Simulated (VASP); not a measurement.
Write the native input for VASP 6.6.1 that does the following.

```yaml
Task: density of states
Functional: vdW-DF
Potentials_or_basis: VASP PAW PBE potentials, release 64 (Sr_sv, Mg)
Cutoff: 520 eV
k_mesh: 7 × 7 × 2
Occupations: methfessel-paxton, width 0.2 eV
Spin: no spin polarisation
k_mesh_for_the_DOS: 11 × 11 × 3
Occupations_for_the_DOS: tetrahedron
Further_INCAR_settings: ALGO = Normal; EDIFF = 1e-07
```

The structure of SrMg lies in POSCAR:

```
Sr Mg
 1.0000000000000000
     4.2529327300000004    0.0000000000000000    0.0000000000000000
    -2.1264663649999993    3.6831477847663057    0.0000000000000000
     0.0000000000000000    0.0000000000000000   15.8138129999999997
 Sr  Mg 
   3   3
Cartesian
  2.1264663652126470  1.2277159281326633  4.3793350479030009
  2.1264663647873538  1.2277159281326637 11.4344779520969997
  0.0000000000000000  0.0000000000000000  7.9069064999999998
  0.0000000000000000  0.0000000000000000  1.7641573506540003
  0.0000000000000000  0.0000000000000000 14.0496556493459988
  2.1264663652126470  1.2277159281326633  0.0000000000000000
```

The cell comes from a database or a generator and needn't be the stable form of this composition.

These files were run (other wordings do the same):

SrMg.cif

```cif
data_SrMg
_cell_length_a 4.25293273
_cell_length_b 4.25293273
_cell_length_c 15.81381300
_cell_angle_alpha 90.00000000
_cell_angle_beta 90.00000000
_cell_angle_gamma 120.00000000
_space_group_name_H-M_alt 'P-6m2'
_space_group_name_Hall 'P -6 2'
_space_group_IT_number 187
loop_
_space_group_symop_operation_xyz
'x,y,z'
'-x+y,-x,-z'
'-y,x-y,z'
'x,y,-z'
'-x+y,-x,z'
'-y,x-y,-z'
'-y,-x,-z'
'x,x-y,z'
'-x+y,y,-z'
'-y,-x,z'
'x,x-y,-z'
'-x+y,y,z'
loop_
_atom_site_label
_atom_site_type_symbol
_atom_site_symmetry_multiplicity
_atom_site_Wyckoff_symbol
_atom_site_fract_x
_atom_site_fract_y
_atom_site_fract_z
_atom_site_occupancy
Sr1 Sr 2 i 0.6666666667 0.3333333333 0.2769310000 1
Sr2 Sr 1 b 0.0000000000 0.0000000000 0.5000000000 1
Mg1 Mg 2 g 0.0000000000 0.0000000000 0.1115580000 1
Mg2 Mg 1 e 0.6666666667 0.3333333333 0.0000000000 1
```

INCAR.step1

```
AGGAC = 0.0
ALGO = Normal
EDIFF = 1E-7
ENCUT = 520
GGA = RE
ISIF = 2
ISMEAR = 1
LASPH = T
LCHARG = T
LREAL = F
LUSE_VDW = T
LWAVE = F
NELM = 100
PREC = Accurate
SIGMA = 0.2
```

KPOINTS.step1

```
k-points
0
Gamma
  7 7 2
```

INCAR.step2

```
AGGAC = 0.0
ALGO = Normal
EDIFF = 1E-7
ENCUT = 520
GGA = RE
ICHARG = 11
ISIF = 2
ISMEAR = -5
LASPH = T
LCHARG = F
LORBIT = 11
LREAL = F
LUSE_VDW = T
LWAVE = F
NEDOS = 2001
NELM = 100
PREC = Accurate
SIGMA = 0.2
```

KPOINTS.step2

```
k-points
0
Gamma
  11 11 3
```

Potentials or basis: VASP PAW PBE potentials, release 64 (Sr_sv, Mg).

Launch:

```console
$ ase convert -i cif -o vasp SrMg.cif POSCAR
$ cat potpaw_PBE.64/Sr_sv/POTCAR potpaw_PBE.64/Mg/POTCAR > POTCAR
$ cp INCAR.step1 INCAR
$ cp KPOINTS.step1 KPOINTS
$ mpirun -np 1 vasp_std > vasp.out
$ cp INCAR.step2 INCAR
$ cp KPOINTS.step2 KPOINTS
$ mpirun -np 1 vasp_std > vasp.out
```

Results of the run:

```
Valence electrons inside the program's atomic spheres : Sr 7.94, 7.92; Mg 0.36
```

Wall time 7.5 min on 1 thread of Intel(R) Xeon(R) Platinum 8488C (Sapphire Rapids), with other jobs on the host, peak memory 0.98 GiB.
